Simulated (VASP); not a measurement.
# Re2C (P6_3/mmc) in VASP: single point with PBEsol

Aim: the single point of Re2C with PBEsol.

All numbers are computed with VASP 6.6.1; they aren't measurements. Logs are shortened: lines on timing, memory, paths and dates and some standing lists are left out, and cuts for length are marked.

### 1 The cell of the first run

The structure is hexagonal, space group P6_3/mmc (No. 194). The conventional cell has a = 2.835 Å, b = 2.835 Å, c = 9.823 Å, α = 90.00°, β = 90.00°, γ = 120.00°. Re (site symmetry 3m) has 3 C at 2.15 Å and 10 Re at 2.69 to 2.83 Å within 2.9 Å. Within 2.9 Å of C (site symmetry -6m2) lie 6 Re at 2.15 Å and 6 C at 2.83 Å.

### 2 Single point, PBEsol

The input, INCAR:

```
SYSTEM = Re2C
PREC     = Accurate       ! precision mode
ENCUT    = 700            ! plane-wave cutoff, eV
EDIFF    = 1E-6           ! SCF threshold, eV
ISMEAR   = 0              ! smearing method
SIGMA    = 0.1            ! smearing width, eV
LREAL    = .FALSE.        ! projectors in reciprocal space
LASPH    = .TRUE.         ! aspherical terms in the spheres
NELM     = 120            ! most SCF steps
ALGO     = Normal         ! electronic algorithm
ISIF     = 2              ! what is computed and relaxed
LWAVE    = .FALSE.        ! write WAVECAR
LCHARG   = .FALSE.        ! write CHGCAR
GGA      = PS             ! functional
NBANDS   = 43             ! bands
GGA_COMPAT= .FALSE.
```

The input, KPOINTS:

```
regular mesh
0
G
  15 15 4
  0 0 0
```

The input, POSCAR:

```
Re2C
1.0
    2.8346056345      0.0000000000      0.0000000000
   -1.4173028172      2.4548404892      0.0000000000
    0.0000000000      0.0000000000      9.8225930980
Re C
4 2
Direct
    0.3333333333      0.6666666667      0.6083692004
    0.6666666667      0.3333333333      0.1083692004
    0.6666666667      0.3333333333      0.3916307996
    0.3333333333      0.6666666667      0.8916307996
    0.3333333333      0.6666666667      0.2500000000
    0.6666666667      0.3333333333      0.7500000000
```

Potentials or basis: VASP PAW PBE potentials, release 64 (Re_sv_GW, C).

Launch:

```
cat potpaw_PBE.64/Re_sv_GW/POTCAR potpaw_PBE.64/C/POTCAR > POTCAR
mpirun -np 1 vasp_std > vasp.out
```

OUTCAR:

```text
SYSTEM = Re2C
   PREC = Accurate
   ENCUT = 700
   EDIFF = 1E-6
   ISMEAR = 0
   LREAL = .FALSE.
   LASPH = .TRUE.
   NELM = 120
   ISIF = 2
   GGA = PS

 ion  position               nearest neighbor table
   1  0.333  0.667  0.608-   6 2.15   6 2.15   6 2.15   3 2.69   3 2.69   3 2.69   4 2.78
   2  0.667  0.333  0.108-   5 2.15   5 2.15   5 2.15   4 2.69   4 2.69   4 2.69   3 2.78
   3  0.667  0.333  0.392-   5 2.15   5 2.15   5 2.15   1 2.69   1 2.69   1 2.69   2 2.78
   4  0.333  0.667  0.892-   6 2.15   6 2.15   6 2.15   2 2.69   2 2.69   2 2.69   1 2.78
   5  0.333  0.667  0.250-   2 2.15   3 2.15   2 2.15   3 2.15   2 2.15   3 2.15
   6  0.667  0.333  0.750-   1 2.15   4 2.15   1 2.15   4 2.15   1 2.15   4 2.15

  LATTYP: Found a hexagonal cell.
 ALAT       =     2.8346056345
 C/A-ratio  =     3.4652415061

  Lattice vectors:

 A1 = (   2.8346056345,   0.0000000000,   0.0000000000)
 A2 = (  -1.4173028172,   2.4548404892,   0.0000000000)
 A3 = (   0.0000000000,   0.0000000000,   9.8225930980)

Analysis of symmetry for initial positions (statically):
=====================================================================
 Subroutine PRICEL returns:
 Original cell was already a primitive cell.

 Routine SETGRP: Setting up the symmetry group for a
 hexagonal supercell.

 Subroutine GETGRP returns: Found 24 space group operations
 (whereof 12 operations were pure point group operations)
 out of a pool of 24 trial point group operations.

The static configuration has the point symmetry D_3d.
 The point group associated with its full space group is D_6h.

Analysis of symmetry for dynamics (positions and initial velocities):
=====================================================================
 Subroutine PRICEL returns:
 Original cell was already a primitive cell.

 Routine SETGRP: Setting up the symmetry group for a
 hexagonal supercell.

 Subroutine GETGRP returns: Found 24 space group operations
 (whereof 12 operations were pure point group operations)
 out of a pool of 24 trial point group operations.

The dynamic configuration has the point symmetry D_3d.
 The point group associated with its full space group is D_6h.

 Subroutine INISYM returns: Found 24 space group operations
 (whereof 12 operations are pure point group operations),
 and found     1 'primitive' translations

----------------------------------------------------------------------------------------

                                     Primitive cell

  volume of cell :      68.3506

  direct lattice vectors                    reciprocal lattice vectors
     2.834605634  0.000000000  0.000000000     0.352782760  0.203679222  0.000000000
    -1.417302817  2.454840489  0.000000000     0.000000000  0.407358443  0.000000000
     0.000000000  0.000000000  9.822593098     0.000000000  0.000000000  0.101806111

  length of vectors
     2.834605634  2.834605634  9.822593098     0.407358443  0.407358443  0.101806111

  position of ions in fractional coordinates (direct lattice)
     0.333333333  0.666666667  0.608369200
     0.666666667  0.333333333  0.108369200
     0.666666667  0.333333333  0.391630800
     0.333333333  0.666666667  0.891630800
     0.333333333  0.666666667  0.250000000
     0.666666667  0.333333333  0.750000000

  ion indices of the primitive-cell ions
   primitive index   ion index
                 1           1
                 2           2
                 3           3
                 4           4
                 5           5
                 6           6

----------------------------------------------------------------------------------------

 KPOINTS: regular mesh

Automatic generation of k-mesh.
 Grid dimensions read from file:
 generate k-points for:   15   15    4

 Generating k-lattice:

  Cartesian coordinates                     Fractional coordinates (reciprocal lattice)
     0.023518851  0.013578615  0.000000000     0.066666667  0.000000000  0.000000000
     0.000000000  0.027157230  0.000000000     0.000000000  0.066666667  0.000000000
     0.000000000  0.000000000  0.025451528     0.000000000  0.000000000  0.250000000

  Length of vectors
     0.027157230  0.027157230  0.025451528

  Shift w.r.t. Gamma in fractional coordinates (k-lattice)
     0.000000000  0.000000000  0.000000000

 Subroutine IBZKPT returns following result:
 ===========================================

 Found     81 irreducible k-points:

 Following reciprocal coordinates:
            Coordinates               Weight
  0.000000  0.000000  0.000000      1.000000
  0.066667  0.000000  0.000000      6.000000
  0.133333  0.000000  0.000000      6.000000
  0.200000  0.000000  0.000000      6.000000
  0.266667  0.000000  0.000000      6.000000
  0.333333  0.000000  0.000000      6.000000
[... 16 lines left out ...]
  0.333333  0.200000  0.000000     12.000000
  0.400000  0.200000  0.000000      6.000000
 [... further k-points ...]
   k-points           NKPTS =     81   k-points in BZ     NKDIM =     81   number of bands    NBANDS=     43
   number of dos      NEDOS =    301   number of ions     NIONS =      6
   total plane-waves  NPLWV =  51840
   dimension x,y,z NGX =    24 NGY =   24 NGZ =   90
   dimension x,y,z NGXF=    48 NGYF=   48 NGZF=  180
   ions per type =               4   2
   NGX,Y,Z   is equivalent  to a cutoff of  14.08, 14.08, 15.23 a.u.
   NGXF,Y,Z  is equivalent  to a cutoff of  28.15, 28.15, 30.46 a.u.
 SYSTEM =  Re2C
   PREC   = accura    normal or accurate (medium, high low for compatibility)
   ISTART =      0    job   : 0-new  1-cont  2-samecut
   ICHARG =      2    charge: 1-file 2-atom 10-const
   ISPIN  =      1    spin polarized calculation?
   LNONCOLLINEAR =      F non collinear calculations
   LSORBIT =      F    spin-orbit coupling
   LASPH  =      T    aspherical Exc in radial PAW
   ENCUT  =  700.0 eV  51.45 Ry    7.17 a.u.   6.12  6.12 21.19*2*pi/ulx,y,z
   NELM   =    120;   NELMIN=  2; NELMDL= -5     # of ELM steps
   EDIFF  = 0.1E-05   stopping-criterion for ELM
   LREAL  =      F    real-space projection
   EDIFFG = 0.1E-04   stopping-criterion for IOM
   NSW    =      0    number of steps for IOM
   IBRION =     -1    ionic relax: 0-MD 1-quasi-New 2-CG
   NFREE  =      0    steps in history (QN), initial steepest desc. (CG)
   ISIF   =      2    stress and relaxation
   ISYM   =      2    0-nonsym 1-usesym 2-fastsym
   POTIM  = 0.5000    time-step for ionic-motion
   TEBEG  =    0.0;   TEEND  =   0.0 temperature during run
   PSTRESS=    0.0 pullay stress
   NELECT =      68.0000    total number of electrons
   NUPDOWN=      -1.0000    fix difference up-down
   EMIN   =  10.00;   EMAX   =-10.00  energy-range for DOS
   EFERMI =   0.00;   METHOD = LEGACY
   ISMEAR =     0;   SIGMA  =   0.10  broadening in eV -4-tet -1-fermi 0-gaus
   EFERMI_NEDOS =   21; number of points for ismear=-14 and -15
   IALGO  =     38    algorithm
   IMIX   =      4    mixing-type and parameters
     AMIX     =   0.40;   BMIX     =  1.00
     AMIX_MAG =   1.60;   BMIX_MAG =  1.00
  volume/ion in A,a.u.               =      11.39        76.88
  Fermi-wavevector in a.u.,A,eV,Ry     =   1.634295  3.088370 36.340073  2.670920
  Thomas-Fermi vector in A             =   2.725958
   LORBIT       =      0    0 simple, 1 ext, 2 COOP (PROOUT), +10 PAW based schemes
   GGA     = PS    functional components
   LHFCALC =     F    Hartree Fock is set to
   AEXX    =    0.0000 exact exchange contribution
   IVDW    =     0    specifies the selected vdW correction
   LEPSILON=     F    determine dielectric tensor
   LRPA    =     F    only Hartree local field effects (RPA)
 non-spin polarized calculation
 Gauss-broadening in eV      SIGMA  =   0.10
  energy-cutoff  :      700.00
  volume of cell :       68.35
 maximum number of plane-waves:      2910
   NGX = 13   NGY = 13   NGZ = 43

 number of electron      67.9999995 magnetization

 Free energy of the ion-electron system (eV)
  ---------------------------------------------------
  ext. energy  EPLUGINS =         0.00000000
  ---------------------------------------------------
  free energy    TOTEN  =       -80.42137117 eV

  energy without entropy =      -80.41602237  energy(sigma->0) =      -80.41869677

 E-fermi :  13.2053     XC(G=0): -14.3921

 val. band max:       13.1696972366   @ k =   0.2667   0.1333   0.0000
 cond. band min:      13.2175359481   @ k =   0.2000   0.0667   0.5000
 fundamental gap:      0.0478387114
 Fermi energy:        13.2053330633

 k-point     1 :       0.0000    0.0000    0.0000
  band No.  band energies     occupation
      1     -67.3491      2.00000
      2     -67.3302      2.00000
      3     -67.2698      2.00000
      4     -67.2518      2.00000
      5     -29.5940      2.00000
      6     -29.2627      2.00000
[... 35 lines left out ...]
     42      15.8792      0.00000
     43      17.4664      0.00000

 k-point     2 :       0.0667    0.0000    0.0000
  band No.  band energies     occupation
      1     -67.3469      2.00000
      2     -67.3275      2.00000
      3     -67.2687      2.00000
      4     -67.2501      2.00000
      5     -29.5835      2.00000
      6     -29.2544      2.00000
[... 35 lines left out ...]
     42      16.2981      0.00000
     43      17.4207      0.00000

 k-point     3 :       0.1333    0.0000    0.0000
  band No.  band energies     occupation
      1     -67.3374      2.00000
      2     -67.3190      2.00000
      3     -67.2652      2.00000
      4     -67.2454      2.00000
      5     -29.5538      2.00000
      6     -29.2324      2.00000
[... 919 lines left out ...]
      6     -29.3957      2.00000
[... 35 lines left out ...]
     42      17.6658      0.00000
     43      18.4698      0.00000

 k-point    24 :       0.4000    0.2000    0.0000
  band No.  band energies     occupation
      1     -67.2606      2.00000
      2     -67.2444      2.00000
      3     -67.2436      2.00000
      4     -67.2275      2.00000
      5     -29.4362      2.00000
      6     -29.4097      2.00000
[... 35 lines left out ...]
     42      17.9653      0.00000
     43      18.7406      0.00000

 [... further k-points ...]

------------------------ aborting loop because EDIFF is reached ----------------------------------------

  FORCE on cell =-STRESS in cart. coord.  units (eV):
  Direction    XX          YY          ZZ          XY          YZ          ZX
  --------------------------------------------------------------------------------------
  -------------------------------------------------------------------------------------
  Total       -1.8233024     -1.8233024     -1.8588104     -0.0000000      0.0000000      0.0000000
  in kB      -42.7392810    -42.7392810    -43.5716097     -0.0000000      0.0000000      0.0000000
  external PRESSURE =     -43.0167239 kB  Pullay stress =       0.0000000 kB

 VOLUME and BASIS-vectors are now :
 -----------------------------------------------------------------------------
  energy-cutoff  :      700.00
  volume of cell :       68.35
      direct lattice vectors                 reciprocal lattice vectors
     2.834605634  0.000000000  0.000000000     0.352782760  0.203679222  0.000000000
    -1.417302817  2.454840489  0.000000000     0.000000000  0.407358443  0.000000000
     0.000000000  0.000000000  9.822593098     0.000000000  0.000000000  0.101806111

 POSITION                                       TOTAL-FORCE (eV/Angst)
 -----------------------------------------------------------------------------------
     -0.00000      1.63656      5.97576         0.000000      0.000000     -0.075673
      1.41730      0.81828      1.06447        -0.000000      0.000000     -0.075673
      1.41730      0.81828      3.84683        -0.000000      0.000000      0.075673
     -0.00000      1.63656      8.75813         0.000000     -0.000000      0.075673
     -0.00000      1.63656      2.45565        -0.000000     -0.000000      0.000000
      1.41730      0.81828      7.36694        -0.000000     -0.000000     -0.000000
 -----------------------------------------------------------------------------------
    total drift:                               -0.000000      0.000000     -0.000000

  FREE ENERGIE OF THE ION-ELECTRON SYSTEM (eV)
  ---------------------------------------------------
  free  energy   TOTEN  =       -80.4213711670 eV

  energy  without entropy=      -80.4160223684  energy(sigma->0) =      -80.41869677
```

Run time: 27 min. Hardware: 1 thread of Intel Xeon Platinum 8259CL at 2.50GHz (Skylake/Cascade Lake), shared host; peak memory 0.42 GiB.

What came out:

* Free energy: -80.4214 eV
* Pressure: -4.3 GPa
* Largest force: 0.076 eV/Å
* Band gap on the k mesh: zero (bands 34 and 35 overlap by 3.29 eV)

Forces on the atoms (eV/Å):
```
Re   0.000  0.000 -0.076
Re   0.000  0.000 -0.076
Re   0.000  0.000  0.076
Re   0.000  0.000  0.076
C    0.000  0.000  0.000
C    0.000  0.000  0.000
```

Levels at points of the mesh, in eV from the Fermi level:
```csv
k point,band 30,band 31,band 32,band 33,band 34,band 35,band 36,band 37,band 38,band 39
"(0.00, 0.00, 0.00)",-1.96,-1.96,-1.87,-1.87,-1.84,0.35,0.42,0.42,0.60,0.60
"(0.00, 0.00, 0.50)",-2.10,-2.10,-2.10,-1.07,-1.07,-1.07,-1.07,0.99,0.99,1.98
```

Caveat: the cell stands under tension; the PAW data sets were made with another functional, which shifts forces and pressure a little; spin-orbit coupling is left out, which moves the levels of the heavy elements.

The gap in the log of VASP goes by the Fermi energy; the results here count the filled bands.